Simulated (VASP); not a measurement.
# Mg2FeH6 (Fm-3m) in VASP: notebook, part 2 of 2

VASP 6.6.1. Earlier steps stand in the parts before.

## 4. Single point, r2SCAN (7.57 Å³/atom)

This run uses another cell than the first one, of 7.57 Å³/atom.

Contents of POSCAR:

```
Mg2FeH6
1.0
    0.0000000000      3.2418944702      3.2418944702
    3.2418944702      0.0000000000      3.2418944702
    3.2418944702      3.2418944702      0.0000000000
Mg Fe H
2 1 6
Direct
    0.2500000000      0.2500000000      0.2500000000
    0.7500000000      0.7500000000      0.7500000000
    0.0000000000      0.0000000000      0.0000000000
    0.7603377616      0.2396622384      0.2396622384
    0.2396622384      0.7603377616      0.2396622384
    0.2396622384      0.7603377616      0.7603377616
    0.7603377616      0.2396622384      0.7603377616
    0.2396622384      0.2396622384      0.7603377616
    0.7603377616      0.7603377616      0.2396622384
```

Contents of INCAR.step1:

```
PREC = Accurate ; ENCUT = 520
ISMEAR = 0 ; SIGMA = 0.02
LREAL = False ; LASPH = True
NELM = 80 ; NBANDS = 19
GGA = PE ; ALGO = Normal
EDIFF = 1E-4 ; LWAVE = True
LCHARG = False
```

Contents of INCAR.step2:

```
PREC = Accurate ; ENCUT = 520
EDIFF = 1E-6 ; ISMEAR = 0
SIGMA = 0.02 ; LREAL = False
LASPH = True ; NELM = 80
ALGO = Normal ; ISIF = 2
LWAVE = False ; LCHARG = True
METAGGA = R2SCAN ; LMIXTAU = True
LELF = True ; LVHAR = True
NBANDS = 19 ; ISTART = 1
```

Contents of KPOINTS:

```
Automatic mesh
0
Gamma
  8 8 8
```

On the command line:

```bash
$ cat potpaw_PBE.64/Mg/POTCAR potpaw_PBE.64/Fe/POTCAR potpaw_PBE.64/H/POTCAR > POTCAR
$ cp INCAR.step1 INCAR
$ mpirun -np 1 vasp_std > vasp.out
$ cp INCAR.step2 INCAR
$ mpirun -np 1 vasp_std > vasp.out
```

It took 2.8 min on 1 thread of Intel Xeon 6975P-C (Granite Rapids), shared host; peak memory 0.23 GiB.

Results (log left out):

```yaml
Free_energy: -46.2072 eV
Pressure: -4.8 GPa
Largest_force: 0.025 eV/Å
Band_gap_on_the_k_mesh: 2.39 eV
```

Forces on the atoms (eV/Å):
```
Mg   0.000  0.000  0.000
Mg   0.000  0.000  0.000
Fe   0.000  0.000  0.000
H    0.025  0.000  0.000
H    0.000  0.025  0.000
H   -0.025  0.000  0.000
H    0.000 -0.025  0.000
H    0.000  0.000  0.025
H    0.000  0.000 -0.025
```

Levels at points of the mesh, in eV from the valence-band top:
```tsv
k point	band 6	band 7	band 8	band 9	band 10	band 11	band 12	band 13
(0.00, 0.00, 0.00)	-2.32	-0.68	-0.68	-0.68	5.60	5.60	5.60	5.69
(0.50, 0.00, 0.00)	-2.05	-0.46	-0.25	-0.25	3.94	3.94	4.59	5.36
(0.50, 0.50, 0.00)	-2.76	-1.24	0.00	0.00	2.39	4.04	6.57	8.25
```

Caveat: the cell stands under tension; the PAW data sets were made with another functional, which shifts forces and pressure a little.

## 5. Single point, r2SCAN (7.86 Å³/atom)

This run uses another cell than the first one, of 7.86 Å³/atom.

Contents of POSCAR:

```
Mg2FeH6
1.0
    0.0000000000      3.2821705694      3.2821705694
    3.2821705694      0.0000000000      3.2821705694
    3.2821705694      3.2821705694      0.0000000000
Mg Fe H
2 1 6
Direct
    0.2500000000      0.2500000000      0.2500000000
    0.7500000000      0.7500000000      0.7500000000
    0.0000000000      0.0000000000      0.0000000000
    0.7624391982      0.2375608018      0.2375608018
    0.2375608018      0.7624391982      0.2375608018
    0.2375608018      0.7624391982      0.7624391982
    0.7624391982      0.2375608018      0.7624391982
    0.2375608018      0.2375608018      0.7624391982
    0.7624391982      0.7624391982      0.2375608018
```

Contents of INCAR.step1:

```
SYSTEM = Mg2FeH6
  ALGO = Normal
  EDIFF = 1E-4
  ENCUT = 520
  GGA = PE
  ISMEAR = 0
  LASPH = .TRUE.
  LCHARG = .FALSE.
  LREAL = .FALSE.
  LWAVE = .TRUE.
  NBANDS = 19
  NELM = 100
  PREC = Accurate
  SIGMA = 0.02
```

Contents of INCAR.step2:

```
SYSTEM = Mg2FeH6
  ALGO = Normal
  EDIFF = 1E-6
  ENCUT = 520
  ISIF = 2
  ISMEAR = 0
  ISTART = 1
  LASPH = .TRUE.
  LCHARG = .FALSE.
  LMIXTAU = .TRUE.
  LREAL = .FALSE.
  LWAVE = .FALSE.
  METAGGA = R2SCAN
  NBANDS = 19
  NELM = 100
  PREC = Accurate
  SIGMA = 0.02
```

Contents of KPOINTS:

```
k-points
0
G
  8 8 8
  0 0 0
```

On the command line:

```bash
$ cat potpaw_PBE.64/Mg/POTCAR potpaw_PBE.64/Fe/POTCAR potpaw_PBE.64/H/POTCAR > POTCAR
$ cp INCAR.step1 INCAR
$ mpirun -np 1 vasp_std > vasp.out
$ cp INCAR.step2 INCAR
$ mpirun -np 1 vasp_std > vasp.out
```

Run time: 2.7 min. Hardware: 1 thread of Intel Xeon 6975P-C (Granite Rapids), shared host; peak memory 0.24 GiB.

It converged, with:

```yaml
Free_energy: -46.1115 eV
Pressure: -7.2 GPa
Largest_force: 0.022 eV/Å
Band_gap_on_the_k_mesh: 2.36 eV
```

Forces in eV/Å, atoms in the order of the input:
```
Mg   0.000  0.000  0.000
Mg   0.000  0.000  0.000
Fe   0.000  0.000  0.000
H    0.022  0.000  0.000
H    0.000  0.022  0.000
H   -0.022  0.000  0.000
H    0.000 -0.022  0.000
H    0.000  0.000  0.022
H    0.000  0.000 -0.022
```

Levels at points of the mesh, in eV from the valence-band top:
| k point | band 7 | band 8 | band 9 | band 10 | band 11 | band 12 |
| --- | --- | --- | --- | --- | --- | --- |
| (0.00, 0.00, 0.00) | -0.65 | -0.65 | -0.65 | 5.44 | 5.44 | 5.44 |
| (0.50, 0.00, 0.00) | -0.45 | -0.24 | -0.24 | 3.87 | 3.87 | 4.50 |
| (0.50, 0.50, 0.00) | -1.20 | 0.00 | 0.00 | 2.36 | 3.86 | 6.41 |

Caveat: the cell stands under tension; the PAW data sets were made with another functional, which shifts forces and pressure a little. A k mesh can miss the band edges.

## 6. Relaxation of the atoms, r2SCAN (6.29 Å³/atom)

This run uses another cell than the first one, of 6.29 Å³/atom.

Contents of POSCAR:

```
Mg2FeH6
1.0
    0.0000000000      3.0468972530      3.0468972530
    3.0468972530      0.0000000000      3.0468972530
    3.0468972530      3.0468972530      0.0000000000
Mg Fe H
2 1 6
Direct
    0.2500000000      0.2500000000      0.2500000000
    0.7500000000      0.7500000000      0.7500000000
    0.0000000000      0.0000000000      0.0000000000
    0.7517530296      0.2482469704      0.2482469704
    0.2482469704      0.7517530296      0.2482469704
    0.2482469704      0.7517530296      0.7517530296
    0.7517530296      0.2482469704      0.7517530296
    0.2482469704      0.2482469704      0.7517530296
    0.7517530296      0.7517530296      0.2482469704
```

Contents of INCAR.step1:

```
ALGO     = Normal         # electronic algorithm
EDIFF    = 1E-4           # SCF threshold, eV
ENCUT    = 520            # plane-wave cutoff, eV
GGA      = PE             # functional
ISMEAR   = 0              # smearing method
LASPH    = T              # aspherical terms in the spheres
LCHARG   = F              # write CHGCAR
LREAL    = F              # projectors in reciprocal space
LWAVE    = T              # write WAVECAR
NELM     = 80             # most SCF steps
PREC     = Accurate       # precision mode
SIGMA    = 0.02           # smearing width, eV
```

Contents of INCAR.step2:

```
ALGO     = Normal         # electronic algorithm
EDIFF    = 1E-7           # SCF threshold, eV
EDIFFG   = -0.01          # ionic threshold
ENCUT    = 520            # plane-wave cutoff, eV
IBRION   = 2              # ionic algorithm
ISIF     = 2              # what is computed and relaxed
ISMEAR   = 0              # smearing method
ISTART   = 1            
LASPH    = T              # aspherical terms in the spheres
LCHARG   = F              # write CHGCAR
LMIXTAU  = T            
LREAL    = F              # projectors in reciprocal space
LWAVE    = F              # write WAVECAR
METAGGA  = R2SCAN         # meta-GGA
NELM     = 80             # most SCF steps
NSW      = 50             # ionic steps
PREC     = Accurate       # precision mode
SIGMA    = 0.02           # smearing width, eV
```

Contents of KPOINTS:

```
k-points
0
Gamma
  8 8 8
```

Potentials or basis: VASP PAW PBE potentials, release 64 (Mg, Fe, H).

On the command line:

```bash
$ cat potpaw_PBE.64/Mg/POTCAR potpaw_PBE.64/Fe/POTCAR potpaw_PBE.64/H/POTCAR > POTCAR
$ cp INCAR.step1 INCAR
$ mpirun -np 1 vasp_std > vasp.out
$ cp INCAR.step2 INCAR
$ mpirun -np 1 vasp_std > vasp.out
```

It took 3.9 min on 1 thread of Intel Xeon 6975P-C (Granite Rapids), shared host; peak memory 0.21 GiB.

Results (log left out):

| Quantity | Value |
| --- | --- |
| Free energy | -45.9878 eV |
| Energy gained by relaxing | 1.1 meV/atom |
| Ionic steps | 3 |
| Pressure after relaxing | 13.3 GPa |
| Band gap on the k mesh | 2.56 eV |

The path:
```
step  energy change (eV)  largest force (eV/Å)  pressure (GPa)
   1              0.0000                0.2339           14.65
   2             -0.0094                0.0458           13.55
   3             -0.0098                0.0008           13.27
```

Final structure:
```
Mg Fe H
1.0
     0.00000    3.04690    3.04690
     3.04690    0.00000    3.04690
     3.04690    3.04690    0.00000
Mg Fe H
2 1 6
Direct
  0.25000 0.25000 0.25000
  0.75000 0.75000 0.75000
  0.00000 0.00000 0.00000
  0.74943 0.25057 0.25057
  0.25057 0.74943 0.25057
  0.25057 0.74943 0.74943
  0.74943 0.25057 0.74943
  0.25057 0.25057 0.74943
  0.74943 0.74943 0.25057
```

Levels at points of the mesh, in eV from the valence-band top:
```
           k point  band 7  band 8  band 9  band 10  band 11  band 12
(0.00, 0.00, 0.00)   -0.84   -0.84   -0.84     6.43     6.43     6.49
(0.50, 0.00, 0.00)   -0.47   -0.30   -0.30     4.33     4.33     4.96
(0.50, 0.50, 0.00)   -1.44    0.00    0.00     2.56     4.98     7.48
```

Caveat: the PAW data sets were made with another functional, which shifts forces and pressure a little.

## 7. The runs side by side

```tsv
task	cell	gap on the mesh (eV)	pressure (GPa)	largest force (eV/Å)
single point	a = 4.497 Å, angles 60.0°, 9 atoms, atomic positions A	2.44	-0.4	0.03
single point	a = 4.541 Å, angles 60.0°, 9 atoms, atomic positions B	2.42	-2.8	0.03
single point	a = 4.585 Å, angles 60.0°, 9 atoms, atomic positions C	2.39	-4.8	0.03
single point	a = 4.642 Å, angles 60.0°, 9 atoms, atomic positions D	2.36	-7.2	0.02
relaxation of the atoms	atoms relaxed from a = 4.309 Å, angles 60.0°, 9 atoms, atomic positions E	2.56	13.3	-
```

Alike in all rows: level r2SCAN; potentials or basis VASP PAW PBE potentials, release 64 (Mg, Fe, H); no spin polarisation; k mesh 8 × 8 × 8; cutoff (eV) 520; smearing gaussian 0.02 eV.

Caveats: the PAW data sets were made with another functional, which shifts forces and pressure a little; the cell stands under tension (at least some runs).

Total energies depend on the potentials used, so only differences within one code and one set of settings carry meaning.
